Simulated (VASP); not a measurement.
# CaSe (Fm-3m) in VASP: notebook

The runs below take CaSe through single point, relaxation of cell and atoms, with BLYP.

Everything below comes from runs of VASP 6.6.1. Logs are shortened: lines on timing, memory, paths and dates and some standing lists are left out, and cuts for length are marked.

### Step 1. The cell of the first run

The structure is cubic, space group Fm-3m (No. 225). Conventional cell: a = 6.040 Å, b = 6.040 Å, c = 6.040 Å, α = 90.00°, β = 90.00°, γ = 90.00°. Ca (site symmetry m-3m) has 6 Se at 3.02 Å within 4.0 Å. Within 4.0 Å of Se (site symmetry m-3m) lie 6 Ca at 3.02 Å.

### Step 2. Single point, BLYP

Input file INCAR:

```
PREC = Accurate ; ENCUT = 520
EDIFF = 1E-6 ; ISMEAR = 0
SIGMA = 0.02 ; LREAL = F
LASPH = T ; NELM = 100
ALGO = Normal ; ISIF = 2
LWAVE = F ; LCHARG = F
GGA = B5 ; ALDAX = 1.0
AGGAX = 1.0 ; AGGAC = 1.0
ALDAC = 0.0 ; NBANDS = 15
```

Input file KPOINTS:

```
regular mesh
0
Gamma
  8 8 8
```

Input file POSCAR:

```
CaSe
1.0
    0.0000000000      3.0198204113      3.0198204113
    3.0198204113      0.0000000000      3.0198204113
    3.0198204113      3.0198204113      0.0000000000
Ca Se
1 1
Direct
    0.0000000000      0.0000000000      0.0000000000
    0.5000000000      0.5000000000      0.5000000000
```

Potentials or basis: VASP PAW PBE potentials, release 64 (Ca_sv, Se).

Command:

```sh
cat potpaw_PBE.64/Ca_sv/POTCAR potpaw_PBE.64/Se/POTCAR > POTCAR
mpirun -np 1 vasp_std > vasp.out
```

OUTCAR:

```text
PREC = Accurate
   ENCUT = 520
   EDIFF = 1E-6
   ISMEAR = 0
   LREAL = F
   LASPH = T
   NELM = 100
   ISIF = 2
   GGA = B5

 ion  position               nearest neighbor table
   1  0.000  0.000  0.000-
   2  0.500  0.500  0.500-

  LATTYP: Found a face centered cubic cell.
 ALAT       =     6.0396408226

  Lattice vectors:

 A1 = (   0.0000000000,   3.0198204113,   3.0198204113)
 A2 = (   3.0198204113,   0.0000000000,   3.0198204113)
 A3 = (   3.0198204113,   3.0198204113,   0.0000000000)

Analysis of symmetry for initial positions (statically):
=====================================================================
 Subroutine PRICEL returns:
 Original cell was already a primitive cell.

 Routine SETGRP: Setting up the symmetry group for a
 face centered cubic supercell.

 Subroutine GETGRP returns: Found 48 space group operations
 (whereof 48 operations were pure point group operations)
 out of a pool of 48 trial point group operations.

The static configuration has the point symmetry O_h .

Analysis of symmetry for dynamics (positions and initial velocities):
=====================================================================
 Subroutine PRICEL returns:
 Original cell was already a primitive cell.

 Routine SETGRP: Setting up the symmetry group for a
 face centered cubic supercell.

 Subroutine GETGRP returns: Found 48 space group operations
 (whereof 48 operations were pure point group operations)
 out of a pool of 48 trial point group operations.

The dynamic configuration has the point symmetry O_h .

 Subroutine INISYM returns: Found 48 space group operations
 (whereof 48 operations are pure point group operations),
 and found     1 'primitive' translations

----------------------------------------------------------------------------------------

                                     Primitive cell

  volume of cell :      55.0774

  direct lattice vectors                    reciprocal lattice vectors
     0.000000000  3.019820411  3.019820411    -0.165572760  0.165572760  0.165572760
     3.019820411  0.000000000  3.019820411     0.165572760 -0.165572760  0.165572760
     3.019820411  3.019820411  0.000000000     0.165572760  0.165572760 -0.165572760

  length of vectors
     4.270670982  4.270670982  4.270670982     0.286780433  0.286780433  0.286780433

  position of ions in fractional coordinates (direct lattice)
     0.000000000  0.000000000  0.000000000
     0.500000000  0.500000000  0.500000000

  ion indices of the primitive-cell ions
   primitive index   ion index
                 1           1
                 2           2

----------------------------------------------------------------------------------------

 KPOINTS: regular mesh

Automatic generation of k-mesh.
 Grid dimensions read from file:
 generate k-points for:    8    8    8

 Generating k-lattice:

  Cartesian coordinates                     Fractional coordinates (reciprocal lattice)
    -0.020696595  0.020696595  0.020696595     0.125000000  0.000000000  0.000000000
     0.020696595 -0.020696595  0.020696595     0.000000000  0.125000000  0.000000000
     0.020696595  0.020696595 -0.020696595     0.000000000  0.000000000  0.125000000

  Length of vectors
     0.035847554  0.035847554  0.035847554

  Shift w.r.t. Gamma in fractional coordinates (k-lattice)
     0.000000000  0.000000000  0.000000000

 Subroutine IBZKPT returns following result:
 ===========================================

 Found     29 irreducible k-points:

 Following reciprocal coordinates:
            Coordinates               Weight
  0.000000  0.000000  0.000000      1.000000
  0.125000  0.000000  0.000000      8.000000
  0.250000  0.000000  0.000000      8.000000
  0.375000  0.000000  0.000000      8.000000
  0.500000  0.000000  0.000000      4.000000
  0.125000  0.125000  0.000000      6.000000
[... 16 lines left out ...]
  0.500000  0.250000  0.125000     48.000000
 -0.375000  0.250000  0.125000     24.000000
 [... further k-points ...]
   k-points           NKPTS =     29   k-points in BZ     NKDIM =     29   number of bands    NBANDS=     15
   number of dos      NEDOS =    301   number of ions     NIONS =      2
   total plane-waves  NPLWV =  32768
   dimension x,y,z NGX =    32 NGY =   32 NGZ =   32
   dimension x,y,z NGXF=    64 NGYF=   64 NGZF=   64
   ions per type =               1   1
   NGX,Y,Z   is equivalent  to a cutoff of  12.46, 12.46, 12.46 a.u.
   NGXF,Y,Z  is equivalent  to a cutoff of  24.91, 24.91, 24.91 a.u.
 SYSTEM =  unknown system
   PREC   = accura    normal or accurate (medium, high low for compatibility)
   ISTART =      0    job   : 0-new  1-cont  2-samecut
   ICHARG =      2    charge: 1-file 2-atom 10-const
   ISPIN  =      1    spin polarized calculation?
   LNONCOLLINEAR =      F non collinear calculations
   LSORBIT =      F    spin-orbit coupling
   LASPH  =      T    aspherical Exc in radial PAW
   ENCUT  =  520.0 eV  38.22 Ry    6.18 a.u.   7.94  7.94  7.94*2*pi/ulx,y,z
   NELM   =    100;   NELMIN=  2; NELMDL= -5     # of ELM steps
   EDIFF  = 0.1E-05   stopping-criterion for ELM
   LREAL  =      F    real-space projection
   EDIFFG = 0.1E-04   stopping-criterion for IOM
   NSW    =      0    number of steps for IOM
   IBRION =     -1    ionic relax: 0-MD 1-quasi-New 2-CG
   NFREE  =      0    steps in history (QN), initial steepest desc. (CG)
   ISIF   =      2    stress and relaxation
   ISYM   =      2    0-nonsym 1-usesym 2-fastsym
   POTIM  = 0.5000    time-step for ionic-motion
   TEBEG  =    0.0;   TEEND  =   0.0 temperature during run
   PSTRESS=    0.0 pullay stress
   NELECT =      16.0000    total number of electrons
   NUPDOWN=      -1.0000    fix difference up-down
   EMIN   =  10.00;   EMAX   =-10.00  energy-range for DOS
   EFERMI =   0.00;   METHOD = LEGACY
   ISMEAR =     0;   SIGMA  =   0.02  broadening in eV -4-tet -1-fermi 0-gaus
   EFERMI_NEDOS =   21; number of points for ismear=-14 and -15
   IALGO  =     38    algorithm
   IMIX   =      4    mixing-type and parameters
     AMIX     =   0.40;   BMIX     =  1.00
     AMIX_MAG =   1.60;   BMIX_MAG =  1.00
  volume/ion in A,a.u.               =      27.54       185.84
  Fermi-wavevector in a.u.,A,eV,Ry     =   1.084236  2.048908 15.994561  1.175567
  Thomas-Fermi vector in A             =   2.220321
   LORBIT       =      0    0 simple, 1 ext, 2 COOP (PROOUT), +10 PAW based schemes
   GGA     = B5    functional components
   LHFCALC =     F    Hartree Fock is set to
   AEXX    =    0.0000 exact exchange contribution
   IVDW    =     0    specifies the selected vdW correction
   LEPSILON=     F    determine dielectric tensor
   LRPA    =     F    only Hartree local field effects (RPA)
 non-spin polarized calculation
 Gauss-broadening in eV      SIGMA  =   0.02
  energy-cutoff  :      520.00
  volume of cell :       55.08
 maximum number of plane-waves:      1524
   NGX = 15   NGY = 15   NGZ = 15

 number of electron      16.0000002 magnetization

 Free energy of the ion-electron system (eV)
  ---------------------------------------------------
  ext. energy  EPLUGINS =         0.00000000
  ---------------------------------------------------
  free energy    TOTEN  =        -8.56863062 eV

  energy without entropy =       -8.56863062  energy(sigma->0) =       -8.56863062

 E-fermi :   2.6152     XC(G=0):  -8.3721

 val. band max:        2.4172803908   @ k =   0.0000   0.0000   0.0000
 cond. band min:       4.6714375385   @ k =   0.5000   0.5000   0.0000
 fundamental gap:      2.2541571477
 Fermi energy:         2.6151593497

 k-point     1 :       0.0000    0.0000    0.0000
  band No.  band energies     occupation
      1     -37.5621      2.00000
      2     -18.6501      2.00000
      3     -18.6501      2.00000
      4     -18.6501      2.00000
      5      -9.1652      2.00000
      6       2.4173      2.00000
      7       2.4173      2.00000
      8       2.4173      2.00000
      9       5.6424      0.00000
     10       6.0847      0.00000
     11       6.0847      0.00000
     12       6.0847      0.00000
     13       6.5272      0.00000
     14       6.5272      0.00000
     15      12.5215      0.00000

 k-point     2 :       0.1250    0.0000    0.0000
  band No.  band energies     occupation
      1     -37.5614      2.00000
      2     -18.6622      2.00000
      3     -18.6510      2.00000
      4     -18.6510      2.00000
      5      -9.0886      2.00000
      6       1.7264      2.00000
      7       2.2057      2.00000
      8       2.2057      2.00000
      9       5.9900      0.00000
     10       6.2688      0.00000
     11       6.2688      0.00000
     12       6.5770      0.00000
     13       6.8911      0.00000
     14       6.8911      0.00000
     15      12.3947      0.00000

 k-point     3 :       0.2500    0.0000    0.0000
  band No.  band energies     occupation
      1     -37.5597      2.00000
      2     -18.6913      2.00000
      3     -18.6531      2.00000
      4     -18.6531      2.00000
      5      -8.8951      2.00000
      6       0.6034      2.00000
      7       1.7930      2.00000
      8       1.7930      2.00000
      9       6.1661      0.00000
     10       6.7186      0.00000
     11       6.7186      0.00000
     12       7.7816      0.00000
     13       7.7816      0.00000
     14       7.8966      0.00000
     15      11.5859      0.00000
[... 343 lines left out ...]
 k-point    23 :       0.5000    0.2500    0.1250
  band No.  band energies     occupation
      1     -37.5572      2.00000
      2     -18.7104      2.00000
      3     -18.6729      2.00000
      4     -18.6603      2.00000
      5      -8.6596      2.00000
      6      -0.0129      2.00000
      7       1.1436      2.00000
      8       1.3855      2.00000
      9       6.2893      0.00000
     10       7.3589      0.00000
     11       7.6372      0.00000
     12       7.7531      0.00000
     13       8.3410      0.00000
     14       9.7628      0.00000
     15      10.1534      0.00000

 k-point    24 :      -0.3750    0.2500    0.1250
  band No.  band energies     occupation
      1     -37.5566      2.00000
      2     -18.7168      2.00000
      3     -18.6743      2.00000
      4     -18.6627      2.00000
      5      -8.6019      2.00000
      6      -0.1366      2.00000
      7       0.9656      2.00000
      8       1.3026      2.00000
      9       6.8240      0.00000
     10       7.0372      0.00000
     11       7.7956      0.00000
     12       8.0741      0.00000
     13       8.4018      0.00000
     14       9.4322      0.00000
     15      10.5404      0.00000

 [... further k-points ...]
[... 5 lines left out ...]
  --------------------------------------------------------------------------------------
  -------------------------------------------------------------------------------------
  Total        0.0721482      0.0721482      0.0721482     -0.0000000     -0.0000000      0.0000000
  in kB        2.0987597      2.0987597      2.0987597     -0.0000000     -0.0000000      0.0000000
  external PRESSURE =       2.0987597 kB  Pullay stress =       0.0000000 kB

 VOLUME and BASIS-vectors are now :
 -----------------------------------------------------------------------------
  energy-cutoff  :      520.00
  volume of cell :       55.08
      direct lattice vectors                 reciprocal lattice vectors
     0.000000000  3.019820411  3.019820411    -0.165572760  0.165572760  0.165572760
     3.019820411  0.000000000  3.019820411     0.165572760 -0.165572760  0.165572760
     3.019820411  3.019820411  0.000000000     0.165572760  0.165572760 -0.165572760

 POSITION                                       TOTAL-FORCE (eV/Angst)
 -----------------------------------------------------------------------------------
      0.00000      0.00000      0.00000         0.000000     -0.000000      0.000000
      3.01982      3.01982      3.01982        -0.000000      0.000000     -0.000000
 -----------------------------------------------------------------------------------
    total drift:                                0.000000     -0.000000     -0.000000

  FREE ENERGIE OF THE ION-ELECTRON SYSTEM (eV)
  ---------------------------------------------------
  free  energy   TOTEN  =        -8.5686306233 eV

  energy  without entropy=       -8.5686306233  energy(sigma->0) =       -8.56863062
```

Run time: 25 s. Hardware: 1 thread of Intel Xeon Platinum 8375C at 2.90GHz (Ice Lake), shared host; peak memory 0.18 GiB.

Results:

| Item | Value |
| --- | --- |
| Free energy | -8.5686 eV |
| Pressure | 0.2 GPa |
| Band gap on the k mesh | 2.25 eV (least direct gap 3.10 eV) |

Caveat: the PAW data sets were made with another functional, which shifts forces and pressure a little. A k mesh can miss the band edges.

### Step 3. Relaxation of cell and atoms, BLYP

This run uses another cell than the first one, of 25.83 Å³/atom.

Input file INCAR:

```
AGGAC = 1.0
AGGAX = 1.0
ALDAC = 0.0
ALDAX = 1.0
ALGO = Normal
EDIFF = 1E-7
EDIFFG = -0.005
ENCUT = 600
GGA = B5
IBRION = 2
ISIF = 3
ISMEAR = 0
LASPH = True
LCHARG = False
LREAL = False
LWAVE = False
NELM = 80
NSW = 80
PREC = Accurate
SIGMA = 0.02
```

Input file KPOINTS:

```
k-points
0
Gamma
  8 8 8
```

Input file POSCAR:

```
CaSe
1.0
    0.0000000000      2.9560000000      2.9560000000
    2.9560000000      0.0000000000      2.9560000000
    2.9560000000      2.9560000000      0.0000000000
Ca Se
1 1
Direct
    0.0000000000      0.0000000000      0.0000000000
    0.5000000000      0.5000000000      0.5000000000
```

Potentials or basis: VASP PAW PBE potentials, release 64 (Ca_sv, Se).

Command:

```sh
cat potpaw_PBE.64/Ca_sv/POTCAR potpaw_PBE.64/Se/POTCAR > POTCAR
mpirun -np 1 vasp_std > vasp.out
```

Run time: 93 s. Hardware: 1 thread of Intel Xeon Platinum 8375C at 2.90GHz (Ice Lake), shared host; peak memory 0.22 GiB.

The run converged. Its results:

- Free energy: -8.5684 eV
- Relaxed volume: 27.67 Å³/atom
- Relaxed cell: a = 4.277 Å, b = 4.277 Å, c = 4.277 Å, α = 60.00°, β = 60.00°, γ = 60.00°
- Space group after relaxing (to 0.1 Å): Fm-3m (No. 225)
- Energy gained by relaxing: 19.1 meV/atom
- Ionic steps: 3
- Pressure after relaxing: 0.0 GPa
- Band gap on the k mesh: 2.26 eV (least direct gap 3.11 eV)

The path:
```tsv
step	energy change (eV)	largest force (eV/Å)	pressure (GPa)	volume (Å³)
1	0.0000	0.0000	3.52	51.66
2	-0.0371	0.0000	-0.53	56.01
3	-0.0382	0.0000	0.00	55.33
```

Final structure:
```cif
data_structure
_symmetry_space_group_name_H-M 'P 1'
_symmetry_Int_Tables_number 1
_cell_length_a 4.2773
_cell_length_b 4.2773
_cell_length_c 4.2773
_cell_angle_alpha 60.000
_cell_angle_beta 60.000
_cell_angle_gamma 60.000
_cell_volume 55.33
loop_
_atom_site_label
_atom_site_type_symbol
_atom_site_fract_x
_atom_site_fract_y
_atom_site_fract_z
_atom_site_occupancy
Ca1 Ca 0.00000 0.00000 0.00000 1
Se1 Se 0.50000 0.50000 0.50000 1
```

Levels at points of the mesh, in eV from the valence-band top:
```tsv
k point	band 4	band 5	band 6	band 7	band 8	band 9	band 10	band 11	band 12
(0.00, 0.00, 0.00)	-21.08	-11.57	0.00	0.00	0.00	3.20	3.67	3.67	3.67
(0.50, 0.00, 0.00)	-21.09	-11.01	-2.95	-1.07	-1.07	4.68	5.17	5.17	5.17
(0.50, 0.50, 0.00)	-21.11	-11.08	-2.26	-0.84	-0.84	2.26	4.75	4.82	5.56
```

Caveat: the PAW data sets were made with another functional, which shifts forces and pressure a little.
